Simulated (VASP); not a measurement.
# NbC (Niobocarbide) with PBE + D3(BJ): from relaxation to properties, part 3 of 4

Aim: relax NbC (Niobocarbide), then compute properties on the relaxed cell. The start is a cell from a database of measured crystal structures.

VASP 6.6.1; PBE with D3(BJ); plane waves and PAW (Nb_sv, C).

Still holding for the runs below: This run has no spin polarisation. Its electron count is odd, so without a moment it is a metal by construction.

So far. Step 4 (Density, ELF and potential (PBE + D3(BJ))): In this run the pressure is -0.05 GPa, small enough to go on. Step 5 (Band structure (PBE + D3(BJ))): There is no gap at this level.

### 6. Total and projected DOS (PBE + D3(BJ))

A density of states needs more k-points than a total energy; ISMEAR = -5 takes tetrahedra, and LORBIT projects the states on the PAW spheres. The mesh is finer than in the run before.

INCAR reads:

```
SYSTEM = NbC
PREC = Accurate
ENCUT = 520
EDIFF = 1E-06
NELM = 100
ISMEAR = -5
SIGMA = 0.05
LREAL = .FALSE.
ALGO = Normal
GGA = PE
IVDW = 12
NBANDS = 20
LASPH = .TRUE.
LORBIT = 11
LWAVE = .FALSE.
LCHARG = .FALSE.
KPAR = 2
NEDOS = 2001
```

POSCAR reads:

```
NbC
1.0
    0.0000000000      2.2237787478      2.2237787478
    2.2237787478      0.0000000000      2.2237787478
    2.2237787478      2.2237787478      0.0000000000
Nb C
1 1
Direct
    0.0000000000      0.0000000000      0.0000000000
    0.5000000000      0.5000000000      0.5000000000
```

KPOINTS reads:

```
Automatic mesh
0
Gamma
11 11 11
0 0 0
```

Potentials, in the order of the species: Nb_sv and C (PBE family, release 64).

Launch:

```
> mpirun -np 2 vasp_std
```

The program printed:

```text
[... set-up lines as in an earlier step ...]
 entering main loop
       N       E                     dE             d eps       ncg     rms          rms(c)
DAV:   1     0.142845857536E+03    0.14285E+03   -0.83074E+03  2240   0.851E+02
DAV:   2    -0.184489305560E+02   -0.16129E+03   -0.15194E+03  2360   0.315E+02
DAV:   3    -0.240817238979E+02   -0.56328E+01   -0.55180E+01  3248   0.575E+01
DAV:   4    -0.242900267710E+02   -0.20830E+00   -0.20745E+00  3228   0.925E+00
DAV:   5    -0.242940421289E+02   -0.40154E-02   -0.40153E-02  3004   0.122E+00    0.132E+01
DAV:   6    -0.206243929087E+02    0.36696E+01   -0.48724E+00  3568   0.231E+01    0.362E+00
DAV:   7    -0.205388450799E+02    0.85548E-01   -0.57593E-01  2900   0.586E+00    0.252E+00
DAV:   8    -0.205429043821E+02   -0.40593E-02   -0.11741E-01  3624   0.329E+00    0.184E+00
DAV:   9    -0.205306652810E+02    0.12239E-01   -0.16451E-02  3256   0.132E+00    0.317E-01
DAV:  10    -0.205304347347E+02    0.23055E-03   -0.12410E-03  2992   0.290E-01    0.814E-02
DAV:  11    -0.205304295128E+02    0.52219E-05   -0.64557E-05  3444   0.708E-02    0.177E-02
DAV:  12    -0.205304286122E+02    0.90062E-06   -0.23982E-06  2708   0.155E-02
   1 F= -.21524386E+02 E0= -.21524386E+02  d E =0.000000E+00
 -----------------------------------------------------------------------------
|                                                                             |
|           W    W    AA    RRRRR   N    N  II  N    N   GGGG   !!!           |
|           W    W   A  A   R    R  NN   N  II  NN   N  G    G  !!!           |
|           W    W  A    A  R    R  N N  N  II  N N  N  G       !!!           |
|           W WW W  AAAAAA  RRRRR   N  N N  II  N  N N  G  GGG   !            |
|           WW  WW  A    A  R   R   N   NN  II  N   NN  G    G                |
|           W    W  A    A  R    R  N    N  II  N    N   GGGG   !!!           |
|                                                                             |
|     Tetrahedron method does not include variations of the Fermi             |
|     occupations, so forces and stress will be inaccurate. We suggest        |
|     using a different smearing scheme ISMEAR = 1 or 2 for metals in         |
|     relaxations.                                                            |
|                                                                             |
 -----------------------------------------------------------------------------
```

Wall time 11 s (2 MPI ranks of Intel Xeon Platinum 8488C (Sapphire Rapids), shared host); peak memory 0.3 GiB.

From OUTCAR (step 6):

```text
   k-points           NKPTS =     56   k-points in BZ     NKDIM =     56   number of bands    NBANDS=     20

   NELECT =      17.0000    total number of electrons

 E-fermi :  12.8535

 k-point     1 :       0.0000    0.0000    0.0000
  band No.  band energies     occupation
    ...
      7      11.4651      2.00000
      8      11.4651      2.00000
      9      12.5593      2.00000
     10      12.5593      1.88566
     11      12.5593      1.21131
     12      13.1657      0.00000
     13      13.1657      0.00000
     14      20.5886      0.00000
     15      22.7936      0.00000
     16      35.2658      0.00000
    ...

 Edisp (eV)   -0.99396

  Total      -0.00651    -0.00651    -0.00651     0.00000     0.00000     0.00000
  in kB      -0.47431    -0.47431    -0.47431     0.00000     0.00000     0.00000
  external pressure =       -0.47 kB  Pullay stress =        0.00 kB

 POSITION                                       TOTAL-FORCE (eV/Angst)
 -----------------------------------------------------------------------------------
      0.00000      0.00000      0.00000         0.000000      0.000000      0.000000
      2.22378      2.22378      2.22378         0.000000      0.000000     -0.000000
 -----------------------------------------------------------------------------------
    total drift:                                0.000000     -0.000000     -0.000000

  FREE ENERGIE OF THE ION-ELECTRON SYSTEM (eV)
  ---------------------------------------------------
  free  energy   TOTEN  =       -21.5243860315 eV

  energy  without entropy=      -21.5243860315  energy(sigma->0) =      -21.52438603

[... 6 parts as in an earlier step ...]

[... 10 further parts left out ...]
```

With tetrahedra the forces and stress of a metal are not exact derivatives of the energy.

Numbers from this step:

```
SCF cycles             : 12
irreducible k-points   : 56
Fermi energy           : 12.85 eV
pressure               : -0.04743 GPa
DOS at the Fermi level : 0.7275 states/eV/cell
```

The density of states has structure finer than the step of the table below, so its rows give means over 1 eV, whole bins alone (the curve runs from -12.0 to 7.87 eV). Peaks (eV: height): total -4.5: 5.27, 2.1: 2.61, 3.4: 7.07, 6.8: 1.41; Nb d -4.5: 1.54, 2.1: 1.96, 3.4: 5.28; C p -4.5: 1.10, 3.4: 0.726; Nb p -11.0: 0.0669, -4.5: 0.299, 7.7: 0.0434; C s -11.2: 0.593, 6.9: 0.162.

States under -12.0 eV and over 7.9 eV are left out. Density of states against energy, zero at the Fermi level; means over each step; values in states/eV/cell:

```
energy (eV)    total     Nb d      C p     Nb p      C s     Nb s
        -11     1.09    0.102  0.00454   0.0517    0.467   0.0204
        -10    0.113  0.00464   5.9e-4  0.00853   0.0512  0.00130
         -9        0        0        0        0        0        0
         -8  0.00471   9.2e-4   8.4e-4   3.6e-5   6.9e-5   4.7e-4
         -7    0.322   0.0666   0.0610  0.00469  0.00447   0.0270
         -6    0.922    0.207    0.195   0.0231   0.0106   0.0565
         -5     1.81    0.561    0.413   0.0647   0.0110   0.0206
         -4     2.17    0.704    0.482   0.0868  0.00700  0.00475
         -3    0.590    0.198    0.151   0.0147  0.00215  0.00174
         -2    0.263   0.0853   0.0684  0.00824   5.9e-4   4.5e-4
         -1    0.574    0.250    0.105   0.0121  0.00299  0.00301
          0    0.735    0.409   0.0919  0.00680  0.00497  0.00540
          1     1.04    0.649    0.109  0.00502  0.00897  0.00793
          2     1.72     1.24    0.136  0.00595   0.0123   0.0103
          3     2.14     1.51    0.250   0.0112  0.00828   0.0322
          4    0.536    0.312   0.0852  0.00834   0.0117   0.0106
          5    0.627    0.346   0.0913   0.0116   0.0262   0.0233
          6    0.850    0.458    0.102   0.0201   0.0642   0.0239
          7     1.09    0.545    0.123   0.0331    0.106   0.0169
```

The finer mesh and the other smearing move the Fermi level by -0.06 eV from the 7×7×7 run, one measure of the sampling error in the zero of the bands above. Of the states within 0.3 eV of the Fermi level, the largest shares in the PAW spheres are Nb d 55 % and C p 13 %. The rest lies in smaller channels or between the spheres.

### 7. Vibrations at Γ (PBE + D3(BJ))

Zone-centre modes test whether the atoms sit at a minimum within this cell. IBRION = 6 takes the force constants from differences of forces between displaced cells, so the forces must be tight.

INCAR reads:

```
SYSTEM = NbC
PREC = Accurate
ENCUT = 520
EDIFF = 1E-08
NELM = 100
ISMEAR = 1
SIGMA = 0.2
LREAL = .FALSE.
ALGO = Normal
GGA = PE
IVDW = 12
NBANDS = 14
LASPH = .TRUE.
LORBIT = 11
LWAVE = .FALSE.
LCHARG = .FALSE.
KPAR = 2
IBRION = 6
NFREE = 2
POTIM = 0.015
ISIF = 2
NSW = 1
```

POSCAR is that of step 6.

KPOINTS reads:

```
Automatic mesh
0
Gamma
15 15 15
0 0 0
```

Launch:

```
> mpirun -np 2 vasp_std
```

The program printed:

```text
[... set-up lines as in an earlier step ...]
 entering main loop
       N       E                     dE             d eps       ncg     rms          rms(c)
DAV:   1     0.140476477459E+03    0.14048E+03   -0.89456E+03  3360   0.121E+03
DAV:   2    -0.169499977736E+02   -0.15743E+03   -0.14928E+03  3990   0.426E+02
DAV:   3    -0.238755740061E+02   -0.69256E+01   -0.66984E+01  4860   0.763E+01
DAV:   4    -0.242788111896E+02   -0.40324E+00   -0.40272E+00  4702   0.181E+01
DAV:   5    -0.242935816373E+02   -0.14770E-01   -0.14767E-01  5086   0.271E+00    0.132E+01
DAV:   6    -0.206320221683E+02    0.36616E+01   -0.98458E+00  5130   0.330E+01    0.360E+00
DAV:   7    -0.205348550639E+02    0.97167E-01   -0.55000E-01  4320   0.817E+00    0.247E+00
DAV:   8    -0.205407791257E+02   -0.59241E-02   -0.17505E-01  5046   0.418E+00    0.160E+00
DAV:   9    -0.205288954705E+02    0.11884E-01   -0.36891E-02  4160   0.174E+00    0.263E-01
DAV:  10    -0.205294433181E+02   -0.54785E-03   -0.20713E-03  4684   0.495E-01    0.632E-02
DAV:  11    -0.205294052799E+02    0.38038E-04   -0.11890E-04  4534   0.103E-01    0.809E-03
DAV:  12    -0.205294036246E+02    0.16553E-05   -0.63465E-06  5132   0.308E-02    0.300E-03
DAV:  13    -0.205294035050E+02    0.11964E-06   -0.88845E-08  4878   0.342E-03    0.148E-03
DAV:  14    -0.205294034796E+02    0.25342E-07   -0.14544E-08  3340   0.137E-03    0.405E-04
DAV:  15    -0.205294034730E+02    0.66789E-08   -0.16279E-09  2400   0.570E-04
   1 F= -.21523361E+02 E0= -.21522478E+02  d E =-.264849E-02
 Found     2 degrees of freedom:
 Finite differences POTIM= 0.01500 DOF=   2
 bond charge predicted
       N       E                     dE             d eps       ncg     rms          rms(c)
DAV:   1    -0.205233913036E+02    0.60122E-02   -0.59031E-01  8486   0.110E+01    0.133E-01
DAV:   2    -0.205280508381E+02   -0.46595E-02   -0.49309E-02  9612   0.232E+00    0.768E-02
DAV:   3    -0.205281010368E+02   -0.50199E-04   -0.71368E-04 12158   0.267E-01    0.441E-02
DAV:   4    -0.205280997528E+02    0.12840E-05   -0.37701E-05 14144   0.101E-01    0.100E-02
DAV:   5    -0.205281005494E+02   -0.79662E-06   -0.44181E-06  9926   0.191E-02    0.531E-03
DAV:   6    -0.205281003790E+02    0.17038E-06   -0.10269E-06 12558   0.183E-02    0.119E-03
DAV:   7    -0.205281003822E+02   -0.31764E-08   -0.77107E-08  9888   0.318E-03
   2 F= -.21522059E+02 E0= -.21521174E+02  d E =-.265387E-02
[...]
3 F= -.21522059E+02 E0= -.21521174E+02  d E =-.265389E-02
[...]
4 F= -.21522059E+02 E0= -.21521174E+02  d E =-.265391E-02
 Finite differences progress:
  Degree of freedom:   2/  2
  Displacement:        1/  2
  Total:               3/  4
 bond charge predicted
       N       E                     dE             d eps       ncg     rms          rms(c)
DAV:   1    -0.205293753660E+02   -0.12751E-02   -0.15106E+00  8064   0.754E+00    0.210E-01
DAV:   2    -0.205285017759E+02    0.87359E-03   -0.90259E-03 11648   0.794E-01    0.106E-01
DAV:   3    -0.205280841838E+02    0.41759E-03   -0.13521E-03  9068   0.301E-01    0.221E-02
DAV:   4    -0.205280988209E+02   -0.14637E-04   -0.15918E-04 10892   0.103E-01    0.178E-02
DAV:   5    -0.205281003600E+02   -0.15391E-05   -0.66432E-06 12144   0.291E-02    0.422E-03
DAV:   6    -0.205281002614E+02    0.98636E-07   -0.67661E-07 11034   0.796E-03    0.181E-03
DAV:   7    -0.205281002470E+02    0.14448E-07   -0.56051E-08  9720   0.287E-03    0.108E-03
DAV:   8    -0.205281002385E+02    0.84940E-08   -0.92848E-09  6066   0.175E-03
   5 F= -.21522059E+02 E0= -.21521174E+02  d E =-.265387E-02
 Finite differences progress:
  Degree of freedom:   2/  2
  Displacement:        2/  2
  Total:               4/  4
```

Wall time 2.3 min (2 MPI ranks); peak memory 0.52 GiB; 3.8 min of CPU time.

Parts of OUTCAR (step 7):

```text
   k-points           NKPTS =    120   k-points in BZ     NKDIM =    120   number of bands    NBANDS=     14

   NELECT =      17.0000    total number of electrons

 Edisp (eV)   -0.99396

 E-fermi :  12.8221

 k-point     1 :       0.0000    0.0000    0.0000
  band No.  band energies     occupation
    ...
      7      11.4565      2.00000
      8      11.4661      2.00000
      9      12.5255      2.05682
     10      12.5677      2.07027
     11      12.5677      2.07027
     12      13.1667     -0.03510
     13      13.2006     -0.02227
     14      20.5864      0.00000

 Edisp (eV)   -0.99396

  Total       0.00933    -0.00252    -0.00252     0.00000     0.00000    -0.00000
  in kB       0.67986    -0.18350    -0.18350     0.00000     0.00000    -0.00000
  external pressure =        0.10 kB  Pullay stress =        0.00 kB

 POSITION                                       TOTAL-FORCE (eV/Angst)
 -----------------------------------------------------------------------------------
      0.00000      0.00000      0.00000        -0.173406      0.000000      0.000000
      2.20878      2.22378      2.22378         0.173406      0.000000      0.000000
 -----------------------------------------------------------------------------------
    total drift:                                0.000174     -0.000000     -0.000000

  FREE ENERGIE OF THE ION-ELECTRON SYSTEM (eV)
  ---------------------------------------------------
  free  energy   TOTEN  =       -21.5220587440 eV

  energy  without entropy=      -21.5194048728  energy(sigma->0) =      -21.52117412

 Eigenvectors and eigenvalues of the dynamical matrix
 ----------------------------------------------------

   1 f  =   16.299486 THz   102.412691 2PiTHz  543.692330 cm-1    67.409227 meV
             X         Y         Z           dx          dy          dz
      0.000000  0.000000  0.000000     0.338371   -0.000000   -0.000000
      2.223779  2.223779  2.223779    -0.941013    0.000000   -0.000000

   2 f  =   16.299486 THz   102.412691 2PiTHz  543.692330 cm-1    67.409227 meV
             X         Y         Z           dx          dy          dz
      0.000000  0.000000  0.000000     0.000000   -0.311464    0.132231
      2.223779  2.223779  2.223779     0.000000    0.866184   -0.367737

   3 f  =   16.299486 THz   102.412691 2PiTHz  543.692330 cm-1    67.409227 meV
             X         Y         Z           dx          dy          dz
      0.000000  0.000000  0.000000     0.000000   -0.132231   -0.311464
      2.223779  2.223779  2.223779     0.000000    0.367737    0.866184

   4 f/i=    0.000465 THz     0.002921 2PiTHz    0.015509 cm-1     0.001923 meV
             X         Y         Z           dx          dy          dz
      0.000000  0.000000  0.000000     0.925020   -0.172253    0.013148
      2.223779  2.223779  2.223779     0.332620   -0.061939    0.004728

   5 f/i=    0.000465 THz     0.002921 2PiTHz    0.015509 cm-1     0.001923 meV
             X         Y         Z           dx          dy          dz
      0.000000  0.000000  0.000000    -0.172755   -0.922337    0.070402
      2.223779  2.223779  2.223779    -0.062119   -0.331655    0.025315

   6 f/i=    0.000465 THz     0.002921 2PiTHz    0.015509 cm-1     0.001923 meV
             X         Y         Z           dx          dy          dz
      0.000000  0.000000  0.000000     0.000000    0.071619    0.938284
      2.223779  2.223779  2.223779    -0.000000    0.025753    0.337389

 ELASTIC MODULI CONTR FROM IONIC RELAXATION (kBar)
 Direction    XX          YY          ZZ          XY          YZ          ZX
 --------------------------------------------------------------------------------
 XX           0.0000      0.0000      0.0000      0.0000      0.0000      0.0000
 YY           0.0000      0.0000      0.0000      0.0000      0.0000      0.0000
 ZZ           0.0000      0.0000      0.0000      0.0000      0.0000      0.0000
 XY           0.0000      0.0000      0.0000      0.0000      0.0000      0.0000
 YZ           0.0000      0.0000      0.0000      0.0000      0.0000      0.0000
 ZX           0.0000      0.0000      0.0000      0.0000      0.0000      0.0000
 --------------------------------------------------------------------------------

[... 6 parts as in an earlier step ...]

[... 10 further parts left out ...]
```

CONTCAR:

```
NbC
   1.00000000000000
     0.0000000000000000    2.2237787478000000    2.2237787478000000
     2.2237787478000000    0.0000000000000000    2.2237787478000000
     2.2237787478000000    2.2237787478000000    0.0000000000000000
  Nb              C
     1     1
Direct
     0.0000000000000000    0.0000000000000000    0.0000000000000000
     0.5033726376814329    0.4966273623185671    0.4966273623185671
```

The last energy, forces, stress and levels in OUTCAR belong to the last displaced cell, not to the cell of POSCAR.

Numbers from this step:

| Item | Value |
| --- | --- |
| bands | 14 |
| irreducible k-points | 120 |
| pressure of the cell | -0.02095 GPa |
| largest force of the cell | 0 eV/Å |

The modes at Γ (shares of kinetic energy by element, %):

```
mode  frequency (cm⁻¹)  symmetry  Nb %  C %
   1               0.0  acoustic    89   11
   2               0.0  acoustic    89   11
   3               0.0  acoustic    89   11
   4             543.7       T1u    11   89
   5             543.7       T1u    11   89
   6             543.7       T1u    11   89
```

Displacements in mode 4 (543.7 cm⁻¹), the largest set to 1:
```
Nb1  0.00 -0.05 -0.13
C2   0.00  0.42  1.00
```

The three acoustic modes come out at zero, and all others are real. By the characters of their eigenvectors the optical modes sort into (cm⁻¹) infrared active: T1u 544.

### 8. Volume scan with PBE + D3(BJ)

An equation of state needs energies on both sides of the minimum, all on one mesh and cutoff.

INCAR reads:

```
SYSTEM = NbC
PREC = Accurate
ENCUT = 520
EDIFF = 1E-06
NELM = 100
ISMEAR = 0
SIGMA = 0.05
LREAL = .FALSE.
ALGO = Normal
GGA = PE
IVDW = 12
NBANDS = 14
LASPH = .TRUE.
LORBIT = 11
LWAVE = .FALSE.
LCHARG = .FALSE.
KPAR = 2
ISIF = 2
```

POSCAR reads:

```
NbC
1.0
    0.0000000000      2.1783827702      2.1783827702
    2.1783827702      0.0000000000      2.1783827702
    2.1783827702      2.1783827702      0.0000000000
Nb C
1 1
Direct
    0.0000000000      0.0000000000      0.0000000000
    0.5000000000      0.5000000000      0.5000000000
```

KPOINTS reads:

```
Automatic mesh
0
Gamma
7 7 7
0 0 0
```

Launch:

```
> mpirun -np 2 vasp_std
```

The program printed:

```text
[... set-up lines as in an earlier step ...]
 entering main loop
       N       E                     dE             d eps       ncg     rms          rms(c)
DAV:   1     0.150100926670E+03    0.15010E+03   -0.92206E+03   568   0.124E+03
DAV:   2    -0.165971018420E+02   -0.16670E+03   -0.15759E+03   686   0.430E+02
DAV:   3    -0.236853462658E+02   -0.70882E+01   -0.69528E+01   814   0.785E+01
DAV:   4    -0.240750818881E+02   -0.38974E+00   -0.38944E+00   798   0.173E+01
DAV:   5    -0.240832240065E+02   -0.81421E-02   -0.81405E-02   848   0.225E+00    0.141E+01
DAV:   6    -0.204076775432E+02    0.36755E+01   -0.91410E+00   836   0.330E+01    0.370E+00
DAV:   7    -0.203763846271E+02    0.31293E-01   -0.47783E-01   686   0.720E+00    0.270E+00
DAV:   8    -0.203848229851E+02   -0.84384E-02   -0.14259E-01   780   0.359E+00    0.151E+00
DAV:   9    -0.203751700078E+02    0.96530E-02   -0.26968E-02   650   0.135E+00    0.262E-01
DAV:  10    -0.203756212380E+02   -0.45123E-03   -0.31012E-03   818   0.610E-01    0.140E-01
DAV:  11    -0.203755281844E+02    0.93054E-04   -0.27163E-04   682   0.153E-01    0.960E-03
DAV:  12    -0.203755258377E+02    0.23467E-05   -0.11449E-05   784   0.353E-02    0.306E-03
DAV:  13    -0.203755252287E+02    0.60901E-06   -0.44198E-07   448   0.920E-03
   1 F= -.21435556E+02 E0= -.21434540E+02  d E =-.203190E-02
```

Elapsed: 6.8 s, on 2 MPI ranks; peak memory 0.27 GiB.

From OUTCAR (step 8):

```text
   ENCUT  =  520.0 eV  38.22 Ry    6.18 a.u.   5.73  5.73  5.73*2*pi/ulx,y,z

   NELECT =      17.0000    total number of electrons

 E-fermi :  13.8605

 k-point     1 :       0.0000    0.0000    0.0000
  band No.  band energies     occupation
    ...
      7      12.2764      2.00000
      8      12.2764      2.00000
      9      13.4711      2.00000
     10      13.4711      2.00000
     11      13.4711      2.00000
     12      14.1465      0.00000
     13      14.1465      0.00000
     14      22.2926      0.00000

 Edisp (eV)   -1.06003

  Total       2.87747     2.87747     2.87747     0.00000    -0.00000     0.00000
  in kB     222.99157   222.99157   222.99157     0.00000    -0.00000     0.00000
  external pressure =      222.99 kB  Pullay stress =        0.00 kB

 POSITION                                       TOTAL-FORCE (eV/Angst)
 -----------------------------------------------------------------------------------
      0.00000      0.00000      0.00000        -0.000000      0.000000     -0.000000
      2.17838      2.17838      2.17838         0.000000      0.000000      0.000000
 -----------------------------------------------------------------------------------
    total drift:                                0.000000     -0.000000     -0.000000

  FREE ENERGIE OF THE ION-ELECTRON SYSTEM (eV)
  ---------------------------------------------------
  free  energy   TOTEN  =       -21.4355557037 eV

  energy  without entropy=      -21.4335238072  energy(sigma->0) =      -21.43453976

[... 4 parts as in an earlier step ...]

[... 12 further parts left out ...]
```

The scan keeps the cell's shape and the fractional positions fixed.

This step gave:

```yaml
scf_cycles: 13
irreducible_k_points: 20
free_energy_toten: -21.44 eV
energy_at_zero_smearing: -21.43 eV
fermi_energy: 13.86 eV
pressure: 22.30 GPa
```

The pressure here is 22.30 GPa.

[end of part 3 of 4]

[Lines on the potential files, build, host, timing and source positions are cut from VASP's logs without a mark.]

[Logs are printed without paths, hosts, clocks, repeated set-up lines and the standing remarks that a program may print on its own settings, such as how far it seeks lower states.]

[Hosts, paths, dates, database ids (printed as entryN), source tags and the programs' standing remarks are cut or masked in the printed files.]

[A measured line is paired with the nearest computed mode of its activity, which favours agreement.]

[In band tables of VASP the shares of atoms and orbitals are scaled to a sum of 1 inside the atoms' spheres.]
